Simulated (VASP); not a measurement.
# TlS (I4/mcm) in VASP: relaxation of cell and atoms with r2SCAN

Aim: the relaxation of cell and atoms of TlS with r2SCAN.

Everything below comes from runs of VASP 6.6.1. Logs are shortened: lines on timing, memory, paths and dates and some standing lists are left out, and cuts for length are marked.

### 1 The cell of the first run

Symmetry: I4/mcm, No. 140, tetragonal system. Conventional cell: a = 7.864 Å, b = 7.864 Å, c = 6.912 Å, α = 90.00°, β = 90.00°, γ = 90.00°. Within 4.5 Å of Tl (site symmetry 422) lie 8 S at 3.39 Å and 6 Tl at 3.46 to 3.93 Å. Tl (site symmetry -42m) has 4 S at 2.57 Å and 2 Tl at 3.46 Å within 3.5 Å. S (site symmetry m2m) has 6 Tl at 2.57 to 3.39 Å within 3.4 Å.

### 2 Relaxation of cell and atoms, r2SCAN

Input file POSCAR:

```
TlS
1.0
   -3.9318203507      3.9318203507      3.4561459296
    3.9318203507     -3.9318203507      3.4561459296
    3.9318203507      3.9318203507     -3.4561459296
Tl S
4 4
Direct
    0.2500000000      0.2500000000      0.0000000000
    0.7500000000      0.7500000000      0.0000000000
    0.2500000000      0.7500000000      0.5000000000
    0.7500000000      0.2500000000      0.5000000000
    0.6714739900      0.1714739900      0.8429479800
    0.8285260100      0.6714739900      0.5000000000
    0.1714739900      0.3285260100      0.5000000000
    0.3285260100      0.8285260100      0.1570520200
```

Input file INCAR.step1:

```
PREC     = Accurate       # precision mode
ENCUT    = 600            # plane-wave cutoff, eV
ISMEAR   = 0              # smearing method
SIGMA    = 0.02           # smearing width, eV
LREAL    = F              # projectors in reciprocal space
LASPH    = T              # aspherical terms in the spheres
NELM     = 100            # most SCF steps
GGA      = PE             # functional
ALGO     = Normal         # electronic algorithm
EDIFF    = 1E-4           # SCF threshold, eV
LWAVE    = T              # write WAVECAR
LCHARG   = F              # write CHGCAR
KPAR     = 4
```

Input file INCAR.step2:

```
PREC     = Accurate       # precision mode
ENCUT    = 600            # plane-wave cutoff, eV
EDIFF    = 1E-6           # SCF threshold, eV
ISMEAR   = 0              # smearing method
SIGMA    = 0.02           # smearing width, eV
LREAL    = F              # projectors in reciprocal space
LASPH    = T              # aspherical terms in the spheres
NELM     = 100            # most SCF steps
ALGO     = Normal         # electronic algorithm
ISIF     = 3              # what is computed and relaxed
LWAVE    = F              # write WAVECAR
LCHARG   = F              # write CHGCAR
METAGGA  = R2SCAN         # meta-GGA
LMIXTAU  = T            
IBRION   = 2              # ionic algorithm
NSW      = 80             # ionic steps
EDIFFG   = -0.005         # ionic threshold
ISTART   = 1            
KPAR     = 4
```

Input file KPOINTS:

```
Automatic mesh
0
Gamma
  6 6 6
```

Potentials or basis: VASP PAW PBE potentials, release 64 (Tl_d, S).

Command:

```bash
cat potpaw_PBE.64/Tl_d/POTCAR potpaw_PBE.64/S/POTCAR > POTCAR
cp INCAR.step1 INCAR
mpirun -np 4 vasp_std > vasp.out
cp INCAR.step2 INCAR
mpirun -np 4 vasp_std > vasp.out
```

OUTCAR:

```text
PREC = Accurate
   ENCUT = 600
   EDIFF = 1E-6
   ISMEAR = 0
   LREAL = F
   LASPH = T
   NELM = 100
   ISIF = 3
   METAGGA = R2SCAN
   IBRION = 2
   NSW = 80
   EDIFFG = -0.005
   ISTART = 1

 ion  position               nearest neighbor table
   1  0.250  0.250  0.000-   8 3.39   5 3.39   7 3.39   7 3.39   6 3.39   6 3.39   8 3.39   5 3.39
                             2 3.46   2 3.46   3 3.93   4 3.93   4 3.93   3 3.93
   2  0.750  0.750  0.000-   8 3.39   5 3.39   6 3.39   6 3.39   7 3.39   7 3.39   8 3.39   5 3.39
                             1 3.46   1 3.46   4 3.93   3 3.93   4 3.93   3 3.93
   3  0.250  0.750  0.500-   8 2.57   5 2.57   7 2.57   6 2.57   4 3.46   4 3.46   1 3.93   1 3.93
                             2 3.93   2 3.93
   4  0.750  0.250  0.500-   5 2.57   8 2.57   7 2.57   6 2.57   3 3.46   3 3.46   1 3.93   2 3.93
                             1 3.93   2 3.93
   5  0.671  0.171  0.843-   4 2.57   3 2.57   1 3.39   2 3.39   1 3.39   2 3.39
   6  0.829  0.671  0.500-   3 2.57   4 2.57   1 3.39   2 3.39   2 3.39   1 3.39
   7  0.171  0.329  0.500-   3 2.57   4 2.57   2 3.39   1 3.39   1 3.39   2 3.39
   8  0.329  0.829  0.157-   3 2.57   4 2.57   1 3.39   2 3.39   1 3.39   2 3.39

  LATTYP: Found a body centered tetragonal cell.
 ALAT       =     7.8636407014
 C/A-ratio  =     0.8790192891

  Lattice vectors:

 A1 = (  -3.9318203507,   3.9318203507,   3.4561459296)
 A2 = (   3.9318203507,  -3.9318203507,   3.4561459296)
 A3 = (   3.9318203507,   3.9318203507,  -3.4561459296)

Analysis of symmetry for initial positions (statically):
=====================================================================
 Subroutine PRICEL returns:
 Original cell was already a primitive cell.

 Routine SETGRP: Setting up the symmetry group for a
 body centered tetragonal supercell.

 Subroutine GETGRP returns: Found 16 space group operations
 (whereof  8 operations were pure point group operations)
 out of a pool of 16 trial point group operations.

The static configuration has the point symmetry C_4h.
 The point group associated with its full space group is D_4h.

Analysis of symmetry for dynamics (positions and initial velocities):
=====================================================================
 Subroutine PRICEL returns:
 Original cell was already a primitive cell.

 Routine SETGRP: Setting up the symmetry group for a
 body centered tetragonal supercell.

 Subroutine GETGRP returns: Found 16 space group operations
 (whereof  8 operations were pure point group operations)
 out of a pool of 16 trial point group operations.

The dynamic configuration has the point symmetry C_4h.
 The point group associated with its full space group is D_4h.

 Subroutine INISYM returns: Found 16 space group operations
 (whereof  8 operations are pure point group operations),
 and found     1 'primitive' translations

----------------------------------------------------------------------------------------

                                     Primitive cell

  volume of cell :     213.7172

  direct lattice vectors                    reciprocal lattice vectors
    -3.931820351  3.931820351  3.456145930     0.000000000  0.127167560  0.144669817
     3.931820351 -3.931820351  3.456145930     0.127167560  0.000000000  0.144669817
     3.931820351  3.931820351 -3.456145930     0.127167560  0.127167560  0.000000000

  length of vectors
     6.547012084  6.547012084  6.547012084     0.192616054  0.192616054  0.179842088

  position of ions in fractional coordinates (direct lattice)
     0.250000000  0.250000000  0.000000000
     0.750000000  0.750000000  0.000000000
     0.250000000  0.750000000  0.500000000
     0.750000000  0.250000000  0.500000000
     0.671473990  0.171473990  0.842947980
     0.828526010  0.671473990  0.500000000
     0.171473990  0.328526010  0.500000000
     0.328526010  0.828526010  0.157052020

  ion indices of the primitive-cell ions
   primitive index   ion index
                 1           1
                 2           2
                 3           3
                 4           4
                 5           5
                 6           6
                 7           7
                 8           8

----------------------------------------------------------------------------------------

 KPOINTS: Automatic mesh

Automatic generation of k-mesh.
 Grid dimensions read from file:
 generate k-points for:    6    6    6

 Generating k-lattice:

  Cartesian coordinates                     Fractional coordinates (reciprocal lattice)
     0.000000000  0.021194593  0.024111636     0.166666667  0.000000000  0.000000000
     0.021194593  0.000000000  0.024111636     0.000000000  0.166666667  0.000000000
     0.021194593  0.021194593  0.000000000     0.000000000  0.000000000  0.166666667

  Length of vectors
     0.032102676  0.032102676  0.029973681

  Shift w.r.t. Gamma in fractional coordinates (k-lattice)
     0.000000000  0.000000000  0.000000000

 Subroutine IBZKPT returns following result:
 ===========================================

 Found     30 irreducible k-points:

 Following reciprocal coordinates:
            Coordinates               Weight
  0.000000  0.000000  0.000000      1.000000
  0.166667 -0.000000  0.000000      8.000000
  0.333333 -0.000000  0.000000      8.000000
  0.500000  0.000000 -0.000000      4.000000
  0.166667  0.166667  0.000000      8.000000
  0.333333  0.166667  0.000000     16.000000
[... 16 lines left out ...]
 -0.333333 -0.333333  0.166667      8.000000
 -0.166667 -0.333333  0.166667      8.000000
 [... further k-points ...]
   k-points           NKPTS =     30   k-points in BZ     NKDIM =     30   number of bands    NBANDS=     45
   number of dos      NEDOS =    301   number of ions     NIONS =      8
   total plane-waves  NPLWV = 157464
   dimension x,y,z NGX =    54 NGY =   54 NGZ =   54
   dimension x,y,z NGXF=   108 NGYF=  108 NGZF=  108
   ions per type =               4   4
   NGX,Y,Z   is equivalent  to a cutoff of  13.71, 13.71, 13.71 a.u.
   NGXF,Y,Z  is equivalent  to a cutoff of  27.42, 27.42, 27.42 a.u.
 SYSTEM =  unknown system
   PREC   = accura    normal or accurate (medium, high low for compatibility)
   ISTART =      1    job   : 0-new  1-cont  2-samecut
   ICHARG =      0    charge: 1-file 2-atom 10-const
   ISPIN  =      1    spin polarized calculation?
   LNONCOLLINEAR =      F non collinear calculations
   LSORBIT =      F    spin-orbit coupling
   LASPH  =      T    aspherical Exc in radial PAW
   ENCUT  =  600.0 eV  44.10 Ry    6.64 a.u.  13.08 13.08 13.08*2*pi/ulx,y,z
   NELM   =    100;   NELMIN=  2; NELMDL=  0     # of ELM steps
   EDIFF  = 0.1E-05   stopping-criterion for ELM
   LREAL  =      F    real-space projection
   EDIFFG = -.5E-02   stopping-criterion for IOM
   NSW    =     80    number of steps for IOM
   IBRION =      2    ionic relax: 0-MD 1-quasi-New 2-CG
   NFREE  =      1    steps in history (QN), initial steepest desc. (CG)
   ISIF   =      3    stress and relaxation
   ISYM   =      2    0-nonsym 1-usesym 2-fastsym
   POTIM  = 0.5000    time-step for ionic-motion
   TEBEG  =    0.0;   TEEND  =   0.0 temperature during run
   PSTRESS=    0.0 pullay stress
   NELECT =      76.0000    total number of electrons
   NUPDOWN=      -1.0000    fix difference up-down
   EMIN   =  10.00;   EMAX   =-10.00  energy-range for DOS
   EFERMI =   0.00;   METHOD = LEGACY
   ISMEAR =     0;   SIGMA  =   0.02  broadening in eV -4-tet -1-fermi 0-gaus
   EFERMI_NEDOS =   21; number of points for ismear=-14 and -15
   IALGO  =     38    algorithm
   IMIX   =      4    mixing-type and parameters
     AMIX     =   0.40;   BMIX     =  1.00
     AMIX_MAG =   1.60;   BMIX_MAG =  1.00
  volume/ion in A,a.u.               =      26.71       180.28
  Fermi-wavevector in a.u.,A,eV,Ry     =   1.159844  2.191787 18.303074  1.345238
  Thomas-Fermi vector in A             =   2.296432
   LORBIT       =      0    0 simple, 1 ext, 2 COOP (PROOUT), +10 PAW based schemes
   METAGGA = R2SCAN    functional components
   LHFCALC =     F    Hartree Fock is set to
   AEXX    =    0.0000 exact exchange contribution
   IVDW    =     0    specifies the selected vdW correction
   LEPSILON=     F    determine dielectric tensor
   LRPA    =     F    only Hartree local field effects (RPA)
 conjugate gradient relaxation of ions
 non-spin polarized calculation
 Gauss-broadening in eV      SIGMA  =   0.02
  energy-cutoff  :      600.00
  volume of cell :      213.72
 maximum number of plane-waves:      7182
 NGX is ok and might be reduce to    54
   NGX = 27   NGY = 27   NGZ = 27

--------------------------------------- Ionic step        1  -------------------------------------------

 number of electron      76.0000005 magnetization

 Free energy of the ion-electron system (eV)
  ---------------------------------------------------
  ext. energy  EPLUGINS =         0.00000000
  ---------------------------------------------------
  free energy    TOTEN  =      -247.31352937 eV

  energy without entropy =     -247.31352937  energy(sigma->0) =     -247.31352937

------------------------ aborting loop because EDIFF is reached ----------------------------------------

  FORCE on cell =-STRESS in cart. coord.  units (eV):
  Direction    XX          YY          ZZ          XY          YZ          ZX
  --------------------------------------------------------------------------------------
  -------------------------------------------------------------------------------------
  Total        0.1213691      0.1213691     -0.1237239      0.0000000     -0.0000000      0.0000000
  in kB        0.9098698      0.9098698     -0.9275231      0.0000000     -0.0000000      0.0000000
  external PRESSURE =       0.2974055 kB  Pullay stress =       0.0000000 kB
[... 153 lines left out ...]
  energy  without entropy=     -247.3138401065  energy(sigma->0) =     -247.31384011

--------------------------------------- Ionic step        5  -------------------------------------------

 number of electron      76.0000007 magnetization

 Free energy of the ion-electron system (eV)
  ---------------------------------------------------
  ext. energy  EPLUGINS =         0.00000000
  ---------------------------------------------------
  free energy    TOTEN  =      -247.31384506 eV

  energy without entropy =     -247.31384506  energy(sigma->0) =     -247.31384506

 E-fermi :   4.2647     XC(G=0):  -9.9162

 val. band max:        4.1192996171   @ k =   0.5000   0.5000   0.5000
 cond. band min:       5.0409785269   @ k =   0.3333   0.3333   0.1667
 fundamental gap:      0.9216789098
 Fermi energy:         4.2647349867

 k-point     1 :       0.0000    0.0000    0.0000
  band No.  band energies     occupation
      1      -9.5738      2.00000
      2      -9.1724      2.00000
      3      -9.1724      2.00000
      4      -9.0261      2.00000
      5      -7.6824      2.00000
      6      -7.5582      2.00000
[... 1141 lines left out ...]
     44       8.7937      0.00000
     45       8.9809      0.00000

 [... further k-points ...]
[... 5 lines left out ...]
  --------------------------------------------------------------------------------------
  -------------------------------------------------------------------------------------
  Total       -0.0001492     -0.0001492      0.0097952      0.0000000      0.0000000      0.0000000
  in kB       -0.0011174     -0.0011174      0.0733648      0.0000000      0.0000000      0.0000000
  external PRESSURE =       0.0237100 kB  Pullay stress =       0.0000000 kB
[... 23 lines left out ...]
  FREE ENERGIE OF THE ION-ELECTRON SYSTEM (eV)
  ---------------------------------------------------
  free  energy   TOTEN  =      -247.3138450645 eV

  energy  without entropy=     -247.3138450645  energy(sigma->0) =     -247.31384506

 reached required accuracy - stopping structural energy minimisation
```

It took 13 min on 4 MPI ranks of Intel Xeon 6975P-C (Granite Rapids), shared host; peak memory 0.63 GiB.

What came out:

```yaml
Free_energy: -247.3138 eV
Relaxed_volume: 26.74 Å³/atom
Relaxed_cell: a = 6.550 Å, b = 6.550 Å, c = 6.550 Å, α = 106.10°, β = 106.10°, γ = 116.45°
Space_group_after_relaxing_to_0.1_Å: I4/mcm (No. 140)
Energy_gained_by_relaxing: 0.0 meV/atom
Ionic_steps: 5
Pressure_after_relaxing: 0.0 GPa
Band_gap_on_the_k_mesh: 0.92 eV (least direct gap 1.33 eV)
```

The path:
| step | energy change (eV) | largest force (eV/Å) | pressure (GPa) | volume (Å³) |
| --- | --- | --- | --- | --- |
| 1 | 0.0000 | 0.0100 | 0.03 | 213.72 |
| 2 | -0.0002 | 0.0017 | 0.00 | 213.87 |
| 3 | -0.0003 | 0.0070 | -0.03 | 214.04 |
| 4 | -0.0003 | 0.0023 | 0.02 | 213.86 |
| 5 | -0.0003 | 0.0005 | 0.00 | 213.91 |

Final structure:
```
Tl S
1.0
    -3.93766    3.93766    3.44907
     3.93766   -3.93766    3.44907
     3.93766    3.93766   -3.44907
Tl S
4 4
Direct
  0.25000 0.25000 0.00000
  0.75000 0.75000 0.00000
  0.25000 0.75000 0.50000
  0.75000 0.25000 0.50000
  0.67155 0.17155 0.84309
  0.82845 0.67154 0.50000
  0.17155 0.32845 0.50000
  0.32845 0.82845 0.15691
```

Caveat: the PAW data sets were made with another functional, which shifts forces and pressure a little; spin-orbit coupling is left out, which moves the levels of the heavy elements. A k mesh can miss the band edges.
